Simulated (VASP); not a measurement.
# BePd (P4/mmm) in VASP: further runs

The runs below take BePd through single point, with r2SCAN.

Program: VASP 6.6.1. These are calculated values, not measurements. Logs are shortened: lines on timing, memory, paths and dates and some standing lists are left out, and cuts for length are marked.

### 1 The cell of the first run

Symmetry: P4/mmm, No. 123, tetragonal system. Conventional cell: a = 2.897 Å, b = 2.897 Å, c = 2.855 Å, α = 90.00°, β = 90.00°, γ = 90.00°. Within 3.3 Å of Be (site symmetry 4/mmm) lie 8 Pd at 2.50 Å and 6 Be at 2.86 to 2.90 Å. Within 3.3 Å of Pd (site symmetry 4/mmm) lie 8 Be at 2.50 Å and 6 Pd at 2.86 to 2.90 Å.

### 2 Single point, r2SCAN (strain +0.030 along x and y, +0.015 along z)

File POSCAR:

```
BePd
1.0
    2.8973900000      0.0000000000      0.0000000000
    0.0000000000      2.8973900000      0.0000000000
    0.0000000000      0.0000000000      2.8551950000
Be Pd
1 1
Direct
    0.0000000000      0.0000000000      0.0000000000
    0.5000000000      0.5000000000      0.5000000000
```

File INCAR.step1:

```
PREC = Accurate ; ENCUT = 520
ISMEAR = 0 ; SIGMA = 0.15
LREAL = F ; LASPH = T
NELM = 100 ; NBANDS = 13
GGA = PE ; ALGO = Normal
EDIFF = 1E-4 ; LWAVE = T
LCHARG = F
```

File INCAR.step2:

```
PREC = Accurate ; ENCUT = 520
EDIFF = 1E-6 ; ISMEAR = 0
SIGMA = 0.15 ; LREAL = F
LASPH = T ; NELM = 100
ALGO = Normal ; ISIF = 2
LWAVE = F ; LCHARG = F
METAGGA = R2SCAN ; LMIXTAU = T
NBANDS = 13 ; ISTART = 1
```

File KPOINTS:

```
Automatic mesh
0
Gamma
  16 16 16
```

Potentials or basis: VASP PAW PBE potentials, release 64 (Be, Pd).

On the command line:

```sh
> cat potpaw_PBE.64/Be/POTCAR potpaw_PBE.64/Pd/POTCAR > POTCAR
> cp INCAR.step1 INCAR
> mpirun -np 1 vasp_std > vasp.out
> cp INCAR.step2 INCAR
> mpirun -np 1 vasp_std > vasp.out
```

OUTCAR:

```text
PREC = Accurate
   ENCUT = 520
   EDIFF = 1E-6
   ISMEAR = 0
   LREAL = F
   LASPH = T
   NELM = 100
   ISIF = 2
   METAGGA = R2SCAN
   ISTART = 1

 ion  position               nearest neighbor table
   1  0.000  0.000  0.000-   2 2.50   2 2.50   2 2.50   2 2.50   2 2.50   2 2.50   2 2.50   2 2.50

   2  0.500  0.500  0.500-   1 2.50   1 2.50   1 2.50   1 2.50   1 2.50   1 2.50   1 2.50   1 2.50

  LATTYP: Found a simple tetragonal cell.
 ALAT       =     2.8973900000
 C/A-ratio  =     0.9854368932

  Lattice vectors:

 A1 = (   2.8973900000,   0.0000000000,   0.0000000000)
 A2 = (   0.0000000000,   2.8973900000,   0.0000000000)
 A3 = (   0.0000000000,   0.0000000000,   2.8551950000)

Analysis of symmetry for initial positions (statically):
=====================================================================
 Subroutine PRICEL returns:
 Original cell was already a primitive cell.

 Routine SETGRP: Setting up the symmetry group for a
 simple tetragonal supercell.

 Subroutine GETGRP returns: Found 16 space group operations
 (whereof 16 operations were pure point group operations)
 out of a pool of 16 trial point group operations.

The static configuration has the point symmetry D_4h.

Analysis of symmetry for dynamics (positions and initial velocities):
=====================================================================
 Subroutine PRICEL returns:
 Original cell was already a primitive cell.

 Routine SETGRP: Setting up the symmetry group for a
 simple tetragonal supercell.

 Subroutine GETGRP returns: Found 16 space group operations
 (whereof 16 operations were pure point group operations)
 out of a pool of 16 trial point group operations.

The dynamic configuration has the point symmetry D_4h.

 Subroutine INISYM returns: Found 16 space group operations
 (whereof 16 operations are pure point group operations),
 and found     1 'primitive' translations

----------------------------------------------------------------------------------------

                                     Primitive cell

  volume of cell :      23.9690

  direct lattice vectors                    reciprocal lattice vectors
     2.897390000  0.000000000  0.000000000     0.345138211  0.000000000  0.000000000
     0.000000000  2.897390000  0.000000000     0.000000000  0.345138211  0.000000000
     0.000000000  0.000000000  2.855195000     0.000000000  0.000000000  0.350238775

  length of vectors
     2.897390000  2.897390000  2.855195000     0.345138211  0.345138211  0.350238775

  position of ions in fractional coordinates (direct lattice)
     0.000000000  0.000000000  0.000000000
     0.500000000  0.500000000  0.500000000

  ion indices of the primitive-cell ions
   primitive index   ion index
                 1           1
                 2           2

----------------------------------------------------------------------------------------

 KPOINTS: Automatic mesh

Automatic generation of k-mesh.
 Grid dimensions read from file:
 generate k-points for:   16   16   16

 Generating k-lattice:

  Cartesian coordinates                     Fractional coordinates (reciprocal lattice)
     0.021571138  0.000000000  0.000000000     0.062500000  0.000000000  0.000000000
     0.000000000  0.021571138  0.000000000     0.000000000  0.062500000  0.000000000
     0.000000000  0.000000000  0.021889923     0.000000000  0.000000000  0.062500000

  Length of vectors
     0.021571138  0.021571138  0.021889923

  Shift w.r.t. Gamma in fractional coordinates (k-lattice)
     0.000000000  0.000000000  0.000000000

 Subroutine IBZKPT returns following result:
 ===========================================

 Found    405 irreducible k-points:

 Following reciprocal coordinates:
            Coordinates               Weight
  0.000000  0.000000  0.000000      1.000000
  0.062500  0.000000  0.000000      4.000000
  0.125000  0.000000  0.000000      4.000000
  0.187500  0.000000  0.000000      4.000000
  0.250000  0.000000  0.000000      4.000000
  0.312500  0.000000  0.000000      4.000000
[... 16 lines left out ...]
  0.437500  0.125000  0.000000      8.000000
  0.500000  0.125000  0.000000      4.000000
 [... further k-points ...]
   k-points           NKPTS =    405   k-points in BZ     NKDIM =    405   number of bands    NBANDS=     13
   number of dos      NEDOS =    301   number of ions     NIONS =      2
   total plane-waves  NPLWV =  13824
   dimension x,y,z NGX =    24 NGY =   24 NGZ =   24
   dimension x,y,z NGXF=    48 NGYF=   48 NGZF=   48
   ions per type =               1   1
   NGX,Y,Z   is equivalent  to a cutoff of  13.77, 13.77, 13.97 a.u.
   NGXF,Y,Z  is equivalent  to a cutoff of  27.54, 27.54, 27.95 a.u.
 SYSTEM =  unknown system
   PREC   = accura    normal or accurate (medium, high low for compatibility)
   ISTART =      1    job   : 0-new  1-cont  2-samecut
   ICHARG =      0    charge: 1-file 2-atom 10-const
   ISPIN  =      1    spin polarized calculation?
   LNONCOLLINEAR =      F non collinear calculations
   LSORBIT =      F    spin-orbit coupling
   LASPH  =      T    aspherical Exc in radial PAW
   ENCUT  =  520.0 eV  38.22 Ry    6.18 a.u.   5.39  5.39  5.31*2*pi/ulx,y,z
   NELM   =    100;   NELMIN=  2; NELMDL=  0     # of ELM steps
   EDIFF  = 0.1E-05   stopping-criterion for ELM
   LREAL  =      F    real-space projection
   EDIFFG = 0.1E-04   stopping-criterion for IOM
   NSW    =      0    number of steps for IOM
   IBRION =     -1    ionic relax: 0-MD 1-quasi-New 2-CG
   NFREE  =      0    steps in history (QN), initial steepest desc. (CG)
   ISIF   =      2    stress and relaxation
   ISYM   =      2    0-nonsym 1-usesym 2-fastsym
   POTIM  = 0.5000    time-step for ionic-motion
   TEBEG  =    0.0;   TEEND  =   0.0 temperature during run
   PSTRESS=    0.0 pullay stress
   NELECT =      12.0000    total number of electrons
   NUPDOWN=      -1.0000    fix difference up-down
   EMIN   =  10.00;   EMAX   =-10.00  energy-range for DOS
   EFERMI =   0.00;   METHOD = LEGACY
   ISMEAR =     0;   SIGMA  =   0.15  broadening in eV -4-tet -1-fermi 0-gaus
   EFERMI_NEDOS =   21; number of points for ismear=-14 and -15
   IALGO  =     38    algorithm
   IMIX   =      4    mixing-type and parameters
     AMIX     =   0.40;   BMIX     =  1.00
     AMIX_MAG =   1.60;   BMIX_MAG =  1.00
  volume/ion in A,a.u.               =      11.98        80.88
  Fermi-wavevector in a.u.,A,eV,Ry     =   1.299926  2.456504 22.991234  1.689808
  Thomas-Fermi vector in A             =   2.431158
   LORBIT       =      0    0 simple, 1 ext, 2 COOP (PROOUT), +10 PAW based schemes
   METAGGA = R2SCAN    functional components
   LHFCALC =     F    Hartree Fock is set to
   AEXX    =    0.0000 exact exchange contribution
   IVDW    =     0    specifies the selected vdW correction
   LEPSILON=     F    determine dielectric tensor
   LRPA    =     F    only Hartree local field effects (RPA)
 non-spin polarized calculation
 Gauss-broadening in eV      SIGMA  =   0.15
  energy-cutoff  :      520.00
  volume of cell :       23.97
 maximum number of plane-waves:       660
 NGX is ok and might be reduce to    24
   NGX = 11   NGY = 11   NGZ = 11

 number of electron      11.9999999 magnetization

 Free energy of the ion-electron system (eV)
  ---------------------------------------------------
  ext. energy  EPLUGINS =         0.00000000
  ---------------------------------------------------
  free energy    TOTEN  =       -28.40049073 eV

  energy without entropy =      -28.39084922  energy(sigma->0) =      -28.39566997

 E-fermi :   8.7587     XC(G=0): -13.0260

 val. band max:        8.7583820811   @ k =   0.3750   0.2500   0.4375
 cond. band min:       8.7608645458   @ k =   0.4375   0.3125   0.0000
 fundamental gap:      0.0024824647
 Fermi energy:         8.7586616551

 k-point     1 :       0.0000    0.0000    0.0000
  band No.  band energies     occupation
      1      -0.9086      2.00000
      2       3.4603      2.00000
      3       3.5019      2.00000
      4       6.4183      2.00000
      5       6.4768      2.00000
      6       6.4768      2.00000
      7      14.3867      0.00000
      8      14.3867      0.00000
      9      14.8368      0.00000
     10      22.8909      0.00000
     11      23.0298      0.00000
     12      25.5293      0.00000
     13      29.9479      0.00000

 k-point     2 :       0.0625    0.0000    0.0000
  band No.  band energies     occupation
      1      -0.8333      2.00000
      2       3.4795      2.00000
      3       3.5323      2.00000
      4       6.3503      2.00000
      5       6.4133      2.00000
      6       6.4815      2.00000
      7      14.0569      0.00000
      8      14.5259      0.00000
      9      14.9701      0.00000
     10      22.8803      0.00000
     11      23.2704      0.00000
     12      25.5830      0.00000
     13      29.9475      0.00000

 k-point     3 :       0.1250    0.0000    0.0000
  band No.  band energies     occupation
      1      -0.6119      2.00000
      2       3.5294      2.00000
      3       3.6232      2.00000
      4       6.1655      2.00000
      5       6.2400      2.00000
      6       6.4948      2.00000
      7      13.2265      0.00000
      8      14.9245      0.00000
      9      15.3527      0.00000
     10      22.6086      0.00000
     11      23.9484      0.00000
     12      25.8617      0.00000
     13      29.9481      0.00000

 k-point     4 :       0.1875    0.0000    0.0000
  band No.  band energies     occupation
      1      -0.2571      2.00000
      2       3.6018      2.00000
      3       3.7594      2.00000
      4       5.9096      2.00000
      5       5.9983      2.00000
      6       6.5149      2.00000
      7      12.1701      0.00000
      8      15.5359      0.00000
      9      15.9421      0.00000
     10      22.2013      0.00000
     11      24.3859      0.00000
     12      26.5694      0.00000
     13      29.5734      0.00000

 k-point     5 :       0.2500    0.0000    0.0000
  band No.  band energies     occupation
      1       0.2082      2.00000
      2       3.6880      2.00000
      3       3.9084      2.00000
      4       5.6333      2.00000
      5       5.7355      2.00000
      6       6.5387      2.00000
      7      11.0841      0.00000
      8      16.3055      0.00000
      9      16.6861      0.00000
     10      21.7340      0.00000
     11      24.5105      0.00000
     12      27.2128      0.00000
     13      27.9236      0.00000
[... 257 lines left out ...]
 k-point    22 :       0.3750    0.1250    0.0000
  band No.  band energies     occupation
      1       1.5755      2.00000
      2       3.7772      2.00000
      3       4.0720      2.00000
      4       5.3353      2.00000
      5       5.3552      2.00000
      6       6.4130      2.00000
      7       9.4401      0.00000
      8      16.6087      0.00000
      9      18.4822      0.00000
     10      21.4094      0.00000
     11      23.1943      0.00000
     12      25.5832      0.00000
     13      25.8544      0.00000

 k-point    23 :       0.4375    0.1250    0.0000
  band No.  band energies     occupation
      1       2.0680      2.00000
      2       3.5780      2.00000
      3       4.0808      2.00000
      4       5.2367      2.00000
      5       5.4614      2.00000
      6       6.4316      2.00000
      7       8.8313      0.49368
      8      17.2542      0.00000
      9      19.0763      0.00000
     10      20.9177      0.00000
     11      22.6668      0.00000
     12      24.9863      0.00000
     13      25.4719      0.00000

 k-point    24 :       0.5000    0.1250    0.0000
  band No.  band energies     occupation
      1       2.3017      2.00000
      2       3.4383      2.00000
      3       4.0909      2.00000
      4       5.1959      2.00000
      5       5.5254      2.00000
      6       6.4381      2.00000
      7       8.6065      1.84856
      8      17.5371      0.00000
      9      19.3196      0.00000
     10      20.6829      0.00000
     11      22.4838      0.00000
     12      24.6521      0.00000
     13      25.4393      0.00000

 [... further k-points ...]
[... 5 lines left out ...]
  --------------------------------------------------------------------------------------
  -------------------------------------------------------------------------------------
  Total       -1.7179630     -1.7179630     -1.6730029      0.0000000     -0.0000000      0.0000000
  in kB     -114.8351133   -114.8351133   -111.8298073      0.0000000     -0.0000000      0.0000000
  external PRESSURE =    -113.8333446 kB  Pullay stress =       0.0000000 kB

 VOLUME and BASIS-vectors are now :
 -----------------------------------------------------------------------------
  energy-cutoff  :      520.00
  volume of cell :       23.97
      direct lattice vectors                 reciprocal lattice vectors
     2.897390000  0.000000000  0.000000000     0.345138211  0.000000000  0.000000000
     0.000000000  2.897390000  0.000000000     0.000000000  0.345138211  0.000000000
     0.000000000  0.000000000  2.855195000     0.000000000  0.000000000  0.350238775

 POSITION                                       TOTAL-FORCE (eV/Angst)
 -----------------------------------------------------------------------------------
      0.00000      0.00000      0.00000         0.000000      0.000000      0.000000
      1.44870      1.44870      1.42760         0.000000      0.000000      0.000000
 -----------------------------------------------------------------------------------
    total drift:                                0.000000     -0.000000     -0.000000

  FREE ENERGIE OF THE ION-ELECTRON SYSTEM (eV)
  ---------------------------------------------------
  free  energy   TOTEN  =       -28.4004907265 eV

  energy  without entropy=      -28.3908492211  energy(sigma->0) =      -28.39566997
```

Wall time 6.8 min (1 thread of AMD EPYC 7R43 (Zen 3), shared host); peak memory 0.22 GiB.

Results:

* Free energy: -28.4005 eV
* Pressure: -11.4 GPa
* Band gap on the k mesh: zero (band 6 reaches 13.64 eV, above the bottom of band 7 at 7.40 eV)

Stress tensor (GPa, compression positive):
```
-11.48   0.00   0.00
  0.00 -11.48   0.00
  0.00   0.00 -11.18
```

Caveat: the cell differs from its parent crystal (strain +0.030 along x and y, +0.015 along z); the PAW data sets were made with another functional, which shifts forces and pressure a little.

(Part 1 of 3 ends here.)
